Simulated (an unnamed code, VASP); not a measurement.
**V in two plane-wave programs**

One calculation is typed for both programs; each brings its own data sets and cutoff. How far apart do they land?

Method: plane waves, with VASP 6.6.1 beside it; single point at LDA and single point at LDA, DFT+U, in the unnamed code.

## 1. The structure

Symmetry: Im-3m, No. 229, cubic system. Conventional cell: a = 3.029 Å, b = 3.029 Å, c = 3.029 Å, α = 90.00°, β = 90.00°, γ = 90.00°. V has 8 V at 2.62 Å nearest.

Structure file:

```cif
data_structure
_symmetry_space_group_name_H-M 'Im-3m'
_symmetry_Int_Tables_number 229
_cell_length_a 3.0287
_cell_length_b 3.0287
_cell_length_c 3.0287
_cell_angle_alpha 90.000
_cell_angle_beta 90.000
_cell_angle_gamma 90.000
_cell_volume 27.78
loop_
_atom_site_label
_atom_site_type_symbol
_atom_site_symmetry_multiplicity
_atom_site_Wyckoff_symbol
_atom_site_fract_x
_atom_site_fract_y
_atom_site_fract_z
_atom_site_occupancy
V1 V 2 a 0.00000 0.00000 0.00000 1
```

## 2. VASP: single point, LDA

A single point gives forces, pressure and levels at one fixed geometry, so differences don't come from the geometry; what else differs is listed under the comparison.

Lines of VASP's logs that name or quote its potential files are left out.

Input file INCAR:

```
SYSTEM = V
PREC = Accurate
ENCUT = 350
EDIFF = 1E-06
NELM = 150
ISMEAR = 0
SIGMA = 0.1
LREAL = .FALSE.
ALGO = Normal
GGA = CA
NBANDS = 14
ISPIN = 2
MAGMOM = 2 2
LMAXMIX = 4
LORBIT = 11
LWAVE = .FALSE.
LCHARG = .FALSE.
KPAR = 2
AMIX = 0.2
BMIX = 1E-04
AMIX_MAG = 0.8
BMIX_MAG = 1E-04
NEDOS = 1200
LASPH = .TRUE.
```

Input file POSCAR:

```
V
1.0
   -3.0287000000      3.0287000000      3.0287000000
    1.5143500000     -1.5143500000      1.5143500000
    1.5143500000      1.5143500000     -1.5143500000
V
2
Direct
    0.0000000000      0.0000000000      0.0000000000
    0.5000000000      0.0000000000      0.0000000000
```

Input file KPOINTS:

```
Automatic mesh
0
Gamma
8 8 8
0 0 0
```

Potentials, in the order of the species: V (LDA family, release 64).

Started as:

```console
mpirun -np 2 vasp_std
```

Numbers of over 12 decimals in the logs are rounded to 6 here.

The program printed:

```text
[banner, memory and clock lines left out]
running    2 mpi-ranks, on    1 nodes
 distrk:  each k-point on    1 cores,    2 groups
 distr:  one band on    1 cores,    1 groups

 POSCAR found type information on POSCAR V
 POSCAR found :  1 types and       2 ions
 LDA part: xc-table for (Slater(with rela. corr.)+CA(PZ))
 , standard interpolation
 POSCAR, INCAR and KPOINTS ok, starting setup
 FFT: planning ... GRIDC
 FFT: planning ... GRID_SOFT
 FFT: planning ... GRID
 WAVECAR not read
 entering main loop
       N       E                     dE             d eps       ncg     rms          rms(c)
DAV:   1     0.183035609707E+02    0.18304E+02   -0.30454E+03  6384   0.640E+02
DAV:   2    -0.208145188367E+02   -0.39118E+02   -0.35001E+02  5880   0.122E+02
DAV:   3    -0.218105916002E+02   -0.99607E+00   -0.95894E+00  6850   0.292E+01
DAV:   4    -0.218230979063E+02   -0.12506E-01   -0.12502E-01  7406   0.310E+00
DAV:   5    -0.218233962694E+02   -0.29836E-03   -0.29836E-03  7168   0.475E-01    0.173E+01
DAV:   6    -0.204926569509E+02    0.13307E+01   -0.14386E+00  6718   0.218E+01    0.792E+00
DAV:   7    -0.197473513278E+02    0.74531E+00   -0.20245E+00  6664   0.248E+01    0.197E+00
DAV:   8    -0.197404415521E+02    0.69098E-02   -0.76531E-02  6536   0.240E+00    0.138E+00
DAV:   9    -0.197205219243E+02    0.19920E-01   -0.49818E-03  7524   0.599E-01    0.356E-01
DAV:  10    -0.197196128019E+02    0.90912E-03   -0.90448E-04  6904   0.367E-01    0.952E-02
DAV:  11    -0.197196850412E+02   -0.72239E-04   -0.34099E-05  8508   0.493E-02    0.647E-02
DAV:  12    -0.197197145296E+02   -0.29488E-04   -0.10596E-05  7020   0.333E-02    0.332E-02
DAV:  13    -0.197197211380E+02   -0.66083E-05   -0.18669E-06  4700   0.138E-02    0.507E-03
DAV:  14    -0.197197213029E+02   -0.16488E-06   -0.19364E-07  3330   0.419E-03
   1 F= -.19719721E+02 E0= -.19709478E+02  d E =-.204871E-01  mag=     0.0009
```

Parts of OUTCAR (step 2):

```text
ion  position               nearest neighbor table
   1  0.000  0.000  0.000-   2 2.62   2 2.62   2 2.62   2 2.62   2 3.03   2 3.03   2 3.03   2 3.03

  LATTYP: Found a base centered orthorhombic cell.
 ALAT       =     3.0287000000
 B/A-ratio  =     1.4142135624
 C/A-ratio  =     1.4142135624

 Subroutine GETGRP returns: Found  8 space group operations
 (whereof  8 operations were pure point group operations)

The static configuration has the point symmetry D_2h.

 Found    105 irreducible k-points:

   k-points           NKPTS =    105   k-points in BZ     NKDIM =    105   number of bands    NBANDS=     14

   dimension x,y,z NGX =    32 NGY =   16 NGZ =   16
   dimension x,y,z NGXF=    64 NGYF=   32 NGZF=   32

   ENCUT  =  350.0 eV  25.72 Ry    5.07 a.u.   8.00  4.00  4.00*2*pi/ulx,y,z

   NELECT =      10.0000    total number of electrons

 k-points in reciprocal lattice and weights: Automatic mesh
   0.00000000  0.00000000  0.00000000       0.002
   0.12500000  0.00000000  0.00000000       0.004
   0.25000000  0.00000000  0.00000000       0.004
   0.37500000  0.00000000  0.00000000       0.004
   0.50000000  0.00000000  0.00000000       0.002
   0.00000000  0.12500000  0.00000000       0.016
   0.12500000  0.12500000  0.00000000       0.016
   0.25000000  0.12500000  0.00000000       0.016
   0.37500000  0.12500000 -0.00000000       0.008
[...]
0.37500000  0.50000000  0.50000000       0.004
   0.50000000  0.50000000  0.50000000       0.002

 average (electrostatic) potential at core
       1 -39.8560       2 -39.8560

 E-fermi :   5.7393

 spin component 1
 k-point     1 :       0.0000    0.0000    0.0000
  band No.  band energies     occupation
      1      -0.6580      1.00000
      2       2.6893      1.00000
      3       4.6456      1.00000
      4       6.1002      0.00000
      5       6.1039      0.00000
      6       6.1054      0.00000
      7       7.4065      0.00000
      8       7.9997      0.00000
    ...

 k-point     2 :       0.1250    0.0000    0.0000
  band No.  band energies     occupation
      1      -0.5047      1.00000
      2       2.6788      1.00000
      3       4.6949      1.00000
      4       6.0423      0.00001
      5       6.0915      0.00000
      6       6.2087      0.00000
      7       7.0076      0.00000
      8       7.9285      0.00000
    ...

 k-point     3 :       0.2500    0.0000    0.0000
  band No.  band energies     occupation
      1      -0.0600      1.00000
      2       2.5683      1.00000
      3       4.8376      1.00000
      4       5.8663      0.03625
      5       6.0298      0.00002
      6       6.2664      0.00000
      7       6.5253      0.00000
      8       7.7752      0.00000
    ...

 k-point     4 :       0.3750    0.0000    0.0000
  band No.  band energies     occupation
      1       0.6240      1.00000
      2       2.1639      1.00000
      3       5.0577      1.00000
      4       5.6132      0.96277
      5       5.7715      0.32445
      6       5.8816      0.02212
      7       7.0234      0.00000
      8       7.6740      0.00000
      9       7.8129      0.00000
    ...

 k-point     5 :       0.5000    0.0000    0.0000
  band No.  band energies     occupation
    ...
      2       1.4360      1.00000
      3       5.3287      1.00000
      4       5.3287      1.00000
      5       5.7165      0.62689
      6       5.7165      0.62689
      7       7.6552      0.00000
      8       7.6552      0.00000
      9       7.6995      0.00000
     10       7.6995      0.00000
     11       8.1087      0.00000
    ...

 k-point     6 :       0.0000    0.1250    0.0000
  band No.  band energies     occupation
      1      -0.0601      1.00000
      2       3.0413      1.00000
      3       4.7336      1.00000
      4       5.8643      0.03859
      5       6.0294      0.00002
      6       6.1653      0.00000
      7       6.5285      0.00000
      8       7.7756      0.00000
    ...

  Total       -3.7002292     -3.5339439     -3.5339439      0.0000000     -0.0044708      0.0000000
  in kB     -213.3882193   -203.7987225   -203.7987225      0.0000000     -0.2578289      0.0000000
  external PRESSURE =    -206.9952214 kB  Pullay stress =       0.0000000 kB

  energy-cutoff  :      350.00
  volume of cell :       27.78
      direct lattice vectors                 reciprocal lattice vectors
    -3.028700000  3.028700000  3.028700000     0.000000000  0.165087331  0.165087331
     1.514350000 -1.514350000  1.514350000     0.330174662  0.000000000  0.330174662
     1.514350000  1.514350000 -1.514350000     0.330174662  0.330174662  0.000000000

 POSITION                                       TOTAL-FORCE (eV/Angst)
 -----------------------------------------------------------------------------------
      0.00000      0.00000      0.00000        -0.000000      0.000000      0.000000
     -1.51435      1.51435      1.51435         0.000000     -0.000000     -0.000000
 -----------------------------------------------------------------------------------
    total drift:                               -0.000000     -0.000000      0.000000

  FREE ENERGIE OF THE ION-ELECTRON SYSTEM (eV)
  ---------------------------------------------------
  free  energy   TOTEN  =       -19.7197213029 eV

  energy  without entropy=      -19.6992341627  energy(sigma->0) =      -19.70947773

 total charge
# of ion       s       p       d       tot
------------------------------------------
    1        0.561   0.613   3.520   4.694
    2        0.561   0.613   3.520   4.694
--------------------------------------------------
tot          1.123   1.225   7.039   9.388

 magnetization (x)
# of ion       s       p       d       tot
------------------------------------------
    1        0.000   0.000   0.001   0.001
    2        0.000   0.000   0.001   0.001
--------------------------------------------------
tot          0.000   0.000   0.002   0.002

[... 6 further parts left out ...]
```

The moments of the start collapse, so the state is non-magnetic; other starts or orders were not tried. The k-mesh is coarse for a metal. The data set V keeps the semicore shell frozen, which is cheaper and a little less accurate.

## 3. The unnamed code: single point, LDA

The unnamed code runs on its default PAW (the set named soft_2) files.

The same cell, functional (in two slightly different forms), mesh and smearing now go to the unnamed code, which takes its cutoff from its data sets.

Input file input.yaml:

```yaml
crystal:
  lattice:
    - [-3.0287, 3.0287, 3.0287]
    - [1.51435, -1.51435, 1.51435]
    - [1.51435, 1.51435, -1.51435]
  atoms:
    - { symbol: V, position: [0.0, 0.0, 0.0], spin: 2.0 }
    - { symbol: V, position: [0.5, 0.0, 0.0], spin: 2.0 }
hamiltonian:
  xc: lda
  pseudopotentials: { kind: paw }
magnetization:
  spin_polarized: true
kpoints:
  mp_grid: { grid: [8, 8, 8] }
scf:
  occupations: { method: gaussian, width: 0.1 }
  n_extra_bands: 8
output:
  forces: true
  stress: true
  eigenvalues: true
```

Started as:

```console
dft run input.yaml --threads 2 --pin off --max-ram 4608MiB --backend cpu --events-out ev --progress --plain --runs-dir out
```

The program printed:

```text
scf.n_extra_bands = 8 over 13 filled bands (N_el = 26.0): the run solves 21 bands
Engine: dft, aarch64-unknown-linux-gnu
Pseudopotentials: kind: paw
Pseudopotential: V, paw, valence charge 13, recommended cutoff 420 eV (normal), V.paw
Functional definition: SPW92
  exchange = slater_x
  correlation = pw_c
Crystal: 2 atoms, lattice volume = 27.782 Å³
Basis set: ecut = 420 eV, 525 PW (Γ)
Bands: 21, of which v1, the nominal top of the filled ones, is band 13 counted from 1 (12 counted from 0)
Symmetry: 16 space group operations
Space group: Im-3m (ITA 229), of the structure as read, at distance tolerance 3.0e-5 Å
Magnetic group: BNS 229.140 (UNI 1642), of the structure as read, at distance tolerance 3.0e-5 Å
k-points: 105 of 512
Non-local potential: V, projectors of the file, l = 0: 3, l = 1: 2, l = 2: 3, l = 3: 1
PAW form: soft (Blöchl's): semilocal exchange-correlation on the pseudo side does not see the compensation charge
PAW frozen core: V, regenerated for the run's functional, and the local potential with it (the file was generated under x = pbe(κ = 0.804, μ = 0.219515), c = pbe(β = 0.066725))
PAW one-centre angular grid: V, 590 points (default); XC on 64 Gauss nodes
Initial density: superposition of atomic densities (chi_scale 0.1, normalization cell)
Starting moments: Σ|m| = 4 μB on 2 of 2 sites
Initial wavefunctions: pseudopotential atomic-orbital guess
Functional: x = slater, c = lda
SCF iter   1: F=—  HF=-5723.124728 eV  |F-HF|=—  |Δ(HF+E_count)|=         —  Δρ=1.81e-1 (↑1.81e-1 ↓8.76e-2)  dr2=3.08e0  dr2_m=4.37e0  M=0.555 μB ∫|m|=0.555 μB  β_m=0.30  ethr=3.10e-3  ⟨swp⟩=3.9  Hψ=15975  notcnv=0
Mixer restart at iter 1: flushing history
preconditioner: auto → none  [metal: Δε(μ)=0.022 eV  Ē_g=6.184 eV  σ=0.100 eV  W_gap=0.12  n_scr=6 (ndim 8)  ℏωp=22.3 eV  f_vac=0.000  D(μ)=3.21/eV (n_scr^D=42)  sad-step TF]
SCF iter   2: F=—  HF=-5721.088405 eV  |F-HF|=—  |Δ(HF+E_count)|=    2.04e0  Δρ=1.15e-1 (↑1.15e-1 ↓6.84e-2)  dr2=8.80e-1  dr2_m=2.06e0  M=0.609 μB ∫|m|=0.609 μB  β_m=0.57  ethr=3.10e-3  ⟨swp⟩=2.8  Hψ=9481  notcnv=0  defer=278
SCF iter   3: F=—  HF=-5720.627378 eV  |F-HF|=—  |Δ(HF+E_count)|=   4.61e-1  Δρ=2.29e-2 (↑2.29e-2 ↓1.80e-2)  dr2=1.22e-2  dr2_m=1.04e-1  M=0.341 μB ∫|m|=0.341 μB  β_m=0.65  ethr=3.10e-3  ⟨swp⟩=2.0  Hψ=6174  notcnv=0  defer=278
SCF iter   4: F=—  HF=-5720.762809 eV  |F-HF|=—  |Δ(HF+E_count)|=   1.35e-1  Δρ=4.79e-3 (↑2.68e-3 ↓4.79e-3)  dr2=4.22e-3  dr2_m=2.81e-3  M=0.140 μB ∫|m|=0.140 μB  β_m=0.82  ethr=4.69e-5  ⟨swp⟩=2.0  Hψ=9172  notcnv=0  defer=280
SCF iter   5: F=—  HF=-5720.767267 eV  |F-HF|=—  |Δ(HF+E_count)|=   4.46e-3  Δρ=3.43e-3 (↑1.56e-3 ↓3.43e-3)  dr2=5.59e-3  dr2_m=2.63e-4  M=-0.003 μB ∫|m|=0.005 μB  β_m=0.71  ethr=1.62e-5  ⟨swp⟩=2.0  Hψ=8120  notcnv=0  defer=280
SCF iter   6: F=—  HF=-5720.768707 eV  |F-HF|=—  |Δ(HF+E_count)|=   1.44e-3  Δρ=6.61e-4 (↑6.39e-4 ↓6.61e-4)  dr2=3.52e-4  dr2_m=1.00e-5  M=0.019 μB ∫|m|=0.019 μB  β_m=0.85  ethr=1.62e-5  ⟨swp⟩=2.6  Hψ=6824  notcnv=0  defer=280
SCF iter   7: F=—  HF=-5720.768913 eV  |F-HF|=—  |Δ(HF+E_count)|=   2.06e-4  Δρ=5.05e-4 (↑5.05e-4 ↓2.04e-4)  dr2=5.73e-5  dr2_m=2.26e-5  M=0.011 μB ∫|m|=0.011 μB  β_m=0.93  ethr=1.35e-6  ⟨swp⟩=2.1  Hψ=5455  notcnv=0  defer=280
SCF iter   8: F=—  HF=-5720.768927 eV  |F-HF|=—  |Δ(HF+E_count)|=   1.32e-5  Δρ=7.80e-5 (↑7.80e-5 ↓3.02e-5)  dr2=1.29e-6  dr2_m=5.58e-7  M=0.001 μB ∫|m|=0.001 μB  β_m=0.91  ethr=2.20e-7  ⟨swp⟩=2.7  Hψ=6352  notcnv=0  defer=280
SCF iter   9: F=—  HF=-5720.768927 eV  |F-HF|=—  |Δ(HF+E_count)|=   4.14e-7  Δρ=1.24e-5 (↑1.24e-5 ↓4.87e-6)  dr2=7.44e-8  dr2_m=4.10e-9  M=-0.000 μB ∫|m|=0.000 μB  β_m=0.90  ethr=4.97e-9  ⟨swp⟩=2.5  Hψ=6093  notcnv=0  defer=280
SCF iter  10: F=—  HF=-5720.768927 eV  |F-HF|=—  |Δ(HF+E_count)|=   6.56e-8  Δρ=4.19e-6 (↑4.19e-6 ↓1.47e-6)  dr2=7.25e-9  dr2_m=7.62e-10  M=0.000 μB ∫|m|=0.000 μB  β_m=0.94  ethr=2.86e-10  ⟨swp⟩=2.3  Hψ=5834  notcnv=0  defer=280
SCF iter  11: F=—  HF=-5720.768927 eV  |F-HF|=—  |Δ(HF+E_count)|=   4.89e-9  Δρ=7.93e-7 (↑7.93e-7 ↓4.66e-7)  dr2=4.40e-11  dr2_m=9.66e-11  M=0.000 μB ∫|m|=0.000 μB  β_m=0.95  ethr=2.79e-11  ⟨swp⟩=2.8  Hψ=6624  notcnv=0  defer=280
SCF iter  12: F=-5720.768927 eV  HF=-5720.768927 eV  |F-HF|=6.37e-12  |Δ(HF+E_count)|=  3.91e-11  Δρ=6.62e-8 (↑6.62e-8 ↓5.73e-8)  dr2=3.73e-12  dr2_m=1.28e-14  M=-0.000 μB ∫|m|=0.000 μB  ethr=1.00e-12  ⟨swp⟩=5.0  Hψ=13560  notcnv=0
SCF 1 converged in 12 iterations: F = -5720.768927 eV  dr2 = 3.73e-12
  greatest PAW one-centre occupation: 1.000 electrons in one spin orbital (limit 2), on the V atom at site 1 (counted from 0), in its partial waves of l = 0
WARN: the starting moments were not kept: the SCF closed with an absolute magnetisation of 4.5e-7 μB, where they sum to 4 μB in size (2 sites). That is at most 0.1 of that sum. Measured as dr2_m measures the in/out step, that magnetisation stands 3.7e-14 eV from none, at or under the dr2_threshold of 1.0e-7 eV: it is no larger than a step whose dr2_m would equal this threshold. The system may hold no moment; this SCF [...]
SCF converged after 12 iterations
Magnetization: -0.0000 μB (13.0000 up, 13.0000 down)
Absolute magnetization: 0.0000 μB (∫|ρ↑−ρ↓|, with the PAW one-centre terms)
Spin contamination: 0.0000 ħ² per cell (⟨S²⟩ above its minimum at these occupations)
Per-site moments (μB) at R_I (Å): [(-1.612931653675614e-7, 1.081959), (-1.612931653675614e-7, 1.081959)]
Free energy (F): -5720.768927 eV
Harris-Foulkes:  -5720.768927 eV  (|F-HF|=6.37e-12)
Internal energy: -5720.748178 eV  (E = F + TS)
E sigma→0 (E₀):  -5720.758553 eV
Entropy (-TS):   -0.020749 eV (-10.374 meV/atom)
Fermi energy:    15.622065 eV
--- Per-component energies (eV) ---
  E_band       = -306.696056
  E_kinetic    = 670.599272
  E_local      = -1840.759488  (includes V_loc(G=0)·N_el)
  E_nonlocal   = -81.723096
  E_hartree    = 835.312362
  E_xc         = -258.020633
  E_vxc        = -328.907936  (∫ρ·V_xc dr)
  E_paw        = -2122.749768  (= ΣΔE_a)
  E_vpaw       = -396.530124  (= ΣTr[D̂ρ^β])
  E_aug_tail   = 0.000480  (compensation charges beyond the density's cutoff)
  E_ewald      = -2924.099607
  E_core_change = 0.692300  (= ΣΔE_core)
  E_smearing   = -0.020749  (= −TS)
  E_closure    = 0.000000  (closes the sum)
  Σ components = -5720.768927   (vs F -5720.768927, Δ=0.00e0)
--- Forces (eV/Å), atoms counted from 1 ---
  atom   1  V      0.00000000     0.00000000    -0.00000000
  atom   2  V     -0.00000000    -0.00000000    -0.00000000
  max |Σ_I F_I| component: 3.55e-29 eV/Å
--- Stress (GPa, compression-positive) ---
      -18.891723       0.000000      -0.000000
        0.000000     -17.916521       0.047310
       -0.000000       0.047310     -17.916521
  P = ⅓ Tr σ = -18.2416 GPa (-182.416 kbar)
--- Band table (eV; the first three rows and the last of 210) ---
  k-point 0 ↑: bands = [... 9 lower, 12.5420, 14.5327, 16.0064, 16.0095, 16.0107, 17.2340, 17.9286, 17.9299, ... 4 higher]
  k-point 1 ↑: bands = [... 9 lower, 12.8937, 14.6192, 15.7659, 15.9313, 16.0217, 16.4372, 17.6988, 17.8458, ... 4 higher]
  k-point 2 ↑: bands = [... 9 lower, 13.5088, 14.5102, 15.1638, 15.2210, 15.6018, 17.5779, 17.6216, 17.7350, ... 4 higher]
  k-point 104 ↓: bands = [... 9 lower, 13.4541, 14.0924, 14.0924, 16.3572, 16.3572, 17.1371, 17.1371, 19.4098, ... 4 higher]
```

Wall time 5.5 s (2 threads of Arm Neoverse V1, shared host); peak memory 0.42 GiB.

The column dr2 measures how far the density is from self-consistency, as an energy; F and HF (Harris–Foulkes) agree once it is small.

The run ends at a pressure of -18.24 GPa.

## 4. Differences

Known differences besides the PAW data sets themselves: the two LDA forms differ slightly; the data sets hold 26 valence electrons in the unnamed code (default PAW (the set named soft_2) files) and 10 in VASP; the cutoff is 420 eV in the unnamed code and 350 eV in VASP; the unnamed code makes its cores anew for this functional, VASP keeps those of its LDA data sets. Total energies have different zeros and are not compared.

Compared:

| quantity | unnamed code | VASP | difference |
| --- | --- | --- | --- |
| pressure (GPa) | -18.24 | -20.70 | +2.46 |

The unnamed code's pressure holds a Pulay correction of 0.07 GPa; VASP's holds none.

## 5. Further runs

The difference is large enough to ask for its cause, so further runs change the set-up of one program at a time, as the table lists.

| run | difference in pressure (GPa) |
| --- | --- |
| as above | 2.5 |
| cores kept as stored, as VASP does, whose cores stay as stored | 2.5 |
| unnamed code's larger PAW set (cutoff 930 eV) | 2.5 |
| norm-conserving potentials (cutoff 1143 eV) | 2.5 |

Wall times of the further runs, in the table's order: the unnamed code 5.2 s, the unnamed code 16 s and the unnamed code 25 s, on 2 threads of Arm Neoverse V1, shared host.

(Part 1 of 2 ends here.)

[Lines on the potential files, build, host, timing and source positions are cut from VASP's logs without a mark.]

[Logs are printed without paths, hosts, clocks, repeated set-up lines and the standing remarks that a program may print on its own settings, such as how far it seeks lower states.]

[Hosts, paths, dates, database ids (printed as entryN), source tags and the programs' standing remarks are cut or masked in the printed files.]
